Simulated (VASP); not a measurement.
# Si (I4_1/amd) in VASP: further runs

The runs below take Si through single point, with LDA.

Program: VASP 6.6.1. These are calculated values, not measurements. Logs are shortened: lines on timing, memory, paths and dates and some standing lists are left out, and cuts for length are marked.

**1. The cell of the first run**

The structure is tetragonal, space group I4_1/amd (No. 141). Conventional cell: a = 3.761 Å, b = 3.761 Å, c = 5.509 Å, α = 90.00°, β = 90.00°, γ = 90.00°. Within 3.1 Å of Si (site symmetry -4m2) lie 4 Si at 2.33 Å.

**2. Single point, LDA (biaxial strain -2%)**

The input, INCAR:

```
SYSTEM = Si
ALGO = Normal
EDIFF = 1E-6
ENCUT = 520
GGA = CA
ISIF = 2
ISMEAR = 0
LASPH = .True.
LCHARG = .True.
LELF = .True.
LREAL = .False.
LUSENCCL = .False.
LVHAR = .True.
LWAVE = .False.
NBANDS = 11
NELM = 60
PREC = Accurate
SIGMA = 0.01
```

The input, KPOINTS:

```
k-points
0
Gamma
  6 6 6
  0 0 0
```

The input, POSCAR:

```
Si
1.0
    0.0000000000      2.6592888000      2.7545721135
    2.6592888000      0.0000000000      2.7545721135
    2.6592888000      2.6592888000      0.0000000000
Si
2
Direct
    0.2500000000      0.2500000000      0.2500000000
    0.0000000000      0.0000000000      0.0000000000
```

Potentials or basis: VASP PAW LDA potentials, release 64 (Si).

Run with:

```bash
$ cat potpaw_LDA.64/Si/POTCAR > POTCAR
$ mpirun -np 1 vasp_std > vasp.out
```

OUTCAR:

```text
SYSTEM = Si
   EDIFF = 1E-6
   ENCUT = 520
   GGA = CA
   ISIF = 2
   ISMEAR = 0
   LASPH = .True.
   LREAL = .False.
   NELM = 60
   PREC = Accurate

 ion  position               nearest neighbor table
   1  0.250  0.250  0.250-   2 2.33   2 2.33   2 2.33   2 2.33
   2  0.000  0.000  0.000-   1 2.33   1 2.33   1 2.33   1 2.33

  LATTYP: Found a body centered tetragonal cell.
 ALAT       =     3.7608022872
 C/A-ratio  =     1.4648853639

  Lattice vectors:

 A1 = (  -2.6592888000,   0.0000000000,   2.7545721135)
 A2 = (   2.6592888000,   0.0000000000,   2.7545721135)
 A3 = (   0.0000000000,   2.6592888000,  -2.7545721135)

Analysis of symmetry for initial positions (statically):
=====================================================================
 Subroutine PRICEL returns:
 Original cell was already a primitive cell.

 Routine SETGRP: Setting up the symmetry group for a
 body centered tetragonal supercell.

 Subroutine GETGRP returns: Found 16 space group operations
 (whereof  8 operations were pure point group operations)
 out of a pool of 16 trial point group operations.

The static configuration has the point symmetry D_2d.
 The point group associated with its full space group is D_4h.

Analysis of symmetry for dynamics (positions and initial velocities):
=====================================================================
 Subroutine PRICEL returns:
 Original cell was already a primitive cell.

 Routine SETGRP: Setting up the symmetry group for a
 body centered tetragonal supercell.

 Subroutine GETGRP returns: Found 16 space group operations
 (whereof  8 operations were pure point group operations)
 out of a pool of 16 trial point group operations.

The dynamic configuration has the point symmetry D_2d.
 The point group associated with its full space group is D_4h.

 Subroutine INISYM returns: Found 16 space group operations
 (whereof  8 operations are pure point group operations),
 and found     1 'primitive' translations

----------------------------------------------------------------------------------------

                                     Primitive cell

  volume of cell :      38.9597

  direct lattice vectors                    reciprocal lattice vectors
     0.000000000  2.659288800  2.754572114    -0.188020195  0.188020195  0.181516395
     2.659288800  0.000000000  2.754572114     0.188020195 -0.188020195  0.181516395
     2.659288800  2.659288800  0.000000000     0.188020195  0.188020195 -0.181516395

  length of vectors
     3.828770619  3.828770619  3.760802287     0.321949359  0.321949359  0.321949359

  position of ions in fractional coordinates (direct lattice)
     0.250000000  0.250000000  0.250000000
     0.000000000  0.000000000  0.000000000

  ion indices of the primitive-cell ions
   primitive index   ion index
                 1           1
                 2           2

----------------------------------------------------------------------------------------

 KPOINTS: k-points

Automatic generation of k-mesh.
 Grid dimensions read from file:
 generate k-points for:    6    6    6

 Generating k-lattice:

  Cartesian coordinates                     Fractional coordinates (reciprocal lattice)
    -0.031336699  0.031336699  0.030252733     0.166666667  0.000000000  0.000000000
     0.031336699 -0.031336699  0.030252733     0.000000000  0.166666667  0.000000000
     0.031336699  0.031336699 -0.030252733     0.000000000  0.000000000  0.166666667

  Length of vectors
     0.053658226  0.053658226  0.053658226

  Shift w.r.t. Gamma in fractional coordinates (k-lattice)
     0.000000000  0.000000000  0.000000000

 Subroutine IBZKPT returns following result:
 ===========================================

 Found     30 irreducible k-points:

 Following reciprocal coordinates:
            Coordinates               Weight
  0.000000  0.000000  0.000000      1.000000
  0.166667  0.000000  0.000000      8.000000
  0.333333  0.000000  0.000000      8.000000
  0.500000  0.000000  0.000000      4.000000
  0.166667  0.166667  0.000000      2.000000
  0.333333  0.166667  0.000000      8.000000
[... 16 lines left out ...]
  0.333333  0.000000  0.333333      4.000000
  0.500000  0.000000  0.333333     16.000000
 [... further k-points ...]
   k-points           NKPTS =     30   k-points in BZ     NKDIM =     30   number of bands    NBANDS=     11
   number of dos      NEDOS =    301   number of ions     NIONS =      2
   total plane-waves  NPLWV =  21952
   dimension x,y,z NGX =    28 NGY =   28 NGZ =   28
   dimension x,y,z NGXF=    56 NGYF=   56 NGZF=   56
   ions per type =               2
   NGX,Y,Z   is equivalent  to a cutoff of  12.16, 12.16, 12.38 a.u.
   NGXF,Y,Z  is equivalent  to a cutoff of  24.32, 24.32, 24.75 a.u.
 SYSTEM =  Si
   PREC   = accura    normal or accurate (medium, high low for compatibility)
   ISTART =      0    job   : 0-new  1-cont  2-samecut
   ICHARG =      2    charge: 1-file 2-atom 10-const
   ISPIN  =      1    spin polarized calculation?
   LNONCOLLINEAR =      F non collinear calculations
   LSORBIT =      F    spin-orbit coupling
   LASPH  =      T    aspherical Exc in radial PAW
   ENCUT  =  520.0 eV  38.22 Ry    6.18 a.u.   7.12  7.12  6.99*2*pi/ulx,y,z
   NELM   =     60;   NELMIN=  2; NELMDL= -5     # of ELM steps
   EDIFF  = 0.1E-05   stopping-criterion for ELM
   LREAL  =      F    real-space projection
   EDIFFG = 0.1E-04   stopping-criterion for IOM
   NSW    =      0    number of steps for IOM
   IBRION =     -1    ionic relax: 0-MD 1-quasi-New 2-CG
   NFREE  =      0    steps in history (QN), initial steepest desc. (CG)
   ISIF   =      2    stress and relaxation
   ISYM   =      2    0-nonsym 1-usesym 2-fastsym
   POTIM  = 0.5000    time-step for ionic-motion
   TEBEG  =    0.0;   TEEND  =   0.0 temperature during run
   PSTRESS=    0.0 pullay stress
   NELECT =       8.0000    total number of electrons
   NUPDOWN=      -1.0000    fix difference up-down
   EMIN   =  10.00;   EMAX   =-10.00  energy-range for DOS
   EFERMI =   0.00;   METHOD = LEGACY
   ISMEAR =     0;   SIGMA  =   0.01  broadening in eV -4-tet -1-fermi 0-gaus
   EFERMI_NEDOS =   21; number of points for ismear=-14 and -15
   IALGO  =     38    algorithm
   IMIX   =      4    mixing-type and parameters
     AMIX     =   0.40;   BMIX     =  1.00
     AMIX_MAG =   1.60;   BMIX_MAG =  1.00
  volume/ion in A,a.u.               =      19.48       131.46
  Fermi-wavevector in a.u.,A,eV,Ry     =   0.965828  1.825150 12.691836  0.932824
  Thomas-Fermi vector in A             =   2.095578
   LORBIT       =      0    0 simple, 1 ext, 2 COOP (PROOUT), +10 PAW based schemes
   GGA     = CA    functional components
   LHFCALC =     F    Hartree Fock is set to
   AEXX    =    0.0000 exact exchange contribution
   IVDW    =     0    specifies the selected vdW correction
   LEPSILON=     F    determine dielectric tensor
   LRPA    =     F    only Hartree local field effects (RPA)
 non-spin polarized calculation
 Gauss-broadening in eV      SIGMA  =   0.01
  energy-cutoff  :      520.00
  volume of cell :       38.96
 maximum number of plane-waves:      1070
   NGX = 15   NGY = 15   NGZ = 13

 number of electron       8.0000001 magnetization

 Free energy of the ion-electron system (eV)
  ---------------------------------------------------
  ext. energy  EPLUGINS =         0.00000000
  ---------------------------------------------------
  free energy    TOTEN  =       -11.88167601 eV

  energy without entropy =      -11.88167601  energy(sigma->0) =      -11.88167601

 E-fermi :   6.2451     XC(G=0):  -9.7072

 val. band max:        6.1506407777   @ k =   0.0000   0.0000   0.0000
 cond. band min:       6.5169189857   @ k =   0.5000   0.0000   0.5000
 fundamental gap:      0.3662782080
 Fermi energy:         6.2451412809

 k-point     1 :       0.0000    0.0000    0.0000
  band No.  band energies     occupation
      1      -6.0856      2.00000
      2       5.8907      2.00000
      3       6.1506      2.00000
      4       6.1506      2.00000
      5       8.5596      0.00000
      6       8.5596      0.00000
      7       8.6817      0.00000
      8       9.5693      0.00000
      9      13.4622      0.00000
     10      13.8530      0.00000
     11      14.1322      0.00000

 k-point     2 :       0.1667    0.0000    0.0000
  band No.  band energies     occupation
      1      -5.7154      2.00000
      2       3.6430      2.00000
      3       5.4906      2.00000
      4       5.7141      2.00000
      5       8.3844      0.00000
      6       9.2460      0.00000
      7       9.2887      0.00000
      8      11.6007      0.00000
      9      12.9164      0.00000
     10      13.3354      0.00000
     11      15.0321      0.00000

 k-point     3 :       0.3333    0.0000    0.0000
  band No.  band energies     occupation
      1      -4.6707      2.00000
      2       0.6296      2.00000
      3       4.8872      2.00000
      4       5.1998      2.00000
      5       7.7724      0.00000
      6       9.4518      0.00000
      7       9.6395      0.00000
      8      13.8431      0.00000
      9      14.0049      0.00000
     10      14.0504      0.00000
     11      15.2437      0.00000

 k-point     4 :       0.5000    0.0000    0.0000
  band No.  band energies     occupation
      1      -3.6742      2.00000
      2      -1.0597      2.00000
      3       4.6681      2.00000
      4       5.0200      2.00000
      5       7.5350      0.00000
      6       9.2552      0.00000
      7       9.4823      0.00000
      8      13.6238      0.00000
      9      16.4649      0.00000
     10      16.8110      0.00000
     11      17.2027      0.00000

 k-point     5 :       0.1667    0.1667    0.0000
  band No.  band energies     occupation
      1      -5.6097      2.00000
      2       3.8673      2.00000
      3       4.9511      2.00000
      4       4.9511      2.00000
      5       7.8347      0.00000
      6      10.3103      0.00000
      7      10.3766      0.00000
      8      10.3766      0.00000
      9      12.4179      0.00000
     10      14.6545      0.00000
     11      15.6020      0.00000
[... 211 lines left out ...]
 k-point    21 :      -0.1667    0.3333    0.1667
  band No.  band energies     occupation
      1      -3.6985      2.00000
      2       0.3375      2.00000
      3       2.2438      2.00000
      4       3.7824      2.00000
      5       8.7835      0.00000
      6       9.6669      0.00000
      7      10.5853      0.00000
      8      12.9313      0.00000
      9      15.0002      0.00000
     10      16.3490      0.00000
     11      18.8756      0.00000

 k-point    22 :      -0.3333    0.5000    0.1667
  band No.  band energies     occupation
      1      -1.7999      2.00000
      2      -1.7999      2.00000
      3       2.3649      2.00000
      4       2.3649      2.00000
      5       8.9907      0.00000
      6       8.9907      0.00000
      7      12.8481      0.00000
      8      12.8481      0.00000
      9      16.5651      0.00000
     10      16.5651      0.00000
     11      19.0407      0.00000

 k-point    23 :       0.3333    0.0000    0.3333
  band No.  band energies     occupation
      1      -4.0966      2.00000
      2       1.1156      2.00000
      3       3.4772      2.00000
      4       3.5253      2.00000
      5       6.5484      0.00000
      6       7.8811      0.00000
      7      13.0285      0.00000
      8      13.7191      0.00000
      9      15.5896      0.00000
     10      16.4006      0.00000
     11      19.2562      0.00000

 k-point    24 :       0.5000    0.0000    0.3333
  band No.  band energies     occupation
      1      -2.8899      2.00000
      2      -0.5061      2.00000
      3       2.2824      2.00000
      4       3.3542      2.00000
      5       6.8889      0.00000
      6       8.5621      0.00000
      7      13.1735      0.00000
      8      13.9482      0.00000
      9      16.3945      0.00000
     10      17.2183      0.00000
     11      18.2909      0.00000

 [... further k-points ...]
[... 5 lines left out ...]
  --------------------------------------------------------------------------------------
  -------------------------------------------------------------------------------------
  Total        0.5902157      0.5902157     -0.2869710      0.0000000     -0.0000000     -0.0000000
  in kB       24.2720336     24.2720336    -11.8013995      0.0000000     -0.0000000     -0.0000000
  external PRESSURE =      12.2475559 kB  Pullay stress =       0.0000000 kB

 VOLUME and BASIS-vectors are now :
 -----------------------------------------------------------------------------
  energy-cutoff  :      520.00
  volume of cell :       38.96
      direct lattice vectors                 reciprocal lattice vectors
     0.000000000  2.659288800  2.754572114    -0.188020195  0.188020195  0.181516395
     2.659288800  0.000000000  2.754572114     0.188020195 -0.188020195  0.181516395
     2.659288800  2.659288800  0.000000000     0.188020195  0.188020195 -0.181516395

 POSITION                                       TOTAL-FORCE (eV/Angst)
 -----------------------------------------------------------------------------------
      1.32964      1.32964      1.37729        -0.000000     -0.000000     -0.000000
      0.00000      0.00000      0.00000         0.000000      0.000000      0.000000
 -----------------------------------------------------------------------------------
    total drift:                                0.000000      0.000000     -0.000000

  FREE ENERGIE OF THE ION-ELECTRON SYSTEM (eV)
  ---------------------------------------------------
  free  energy   TOTEN  =       -11.8816760057 eV

  energy  without entropy=      -11.8816760057  energy(sigma->0) =      -11.88167601
```

Wall time 34 s (1 × NVIDIA H100 80GB with 1 thread of Intel Xeon Platinum 8481C at 2.70GHz (Sapphire Rapids), shared host); peak memory 1.1 GiB.

What came out:

```yaml
Free_energy: -11.8817 eV
Pressure: 1.2 GPa
Band_gap_on_the_k_mesh: 0.37 eV, indirect (least direct gap 2.41 eV)
```

Stress tensor (GPa, compression positive):
```
 2.43  0.00  0.00
 0.00  2.43  0.00
 0.00  0.00 -1.18
```

Caveat: the cell differs from its parent crystal (biaxial strain -2%). A k mesh can miss the band edges.

(Part 1 of 2 ends here.)
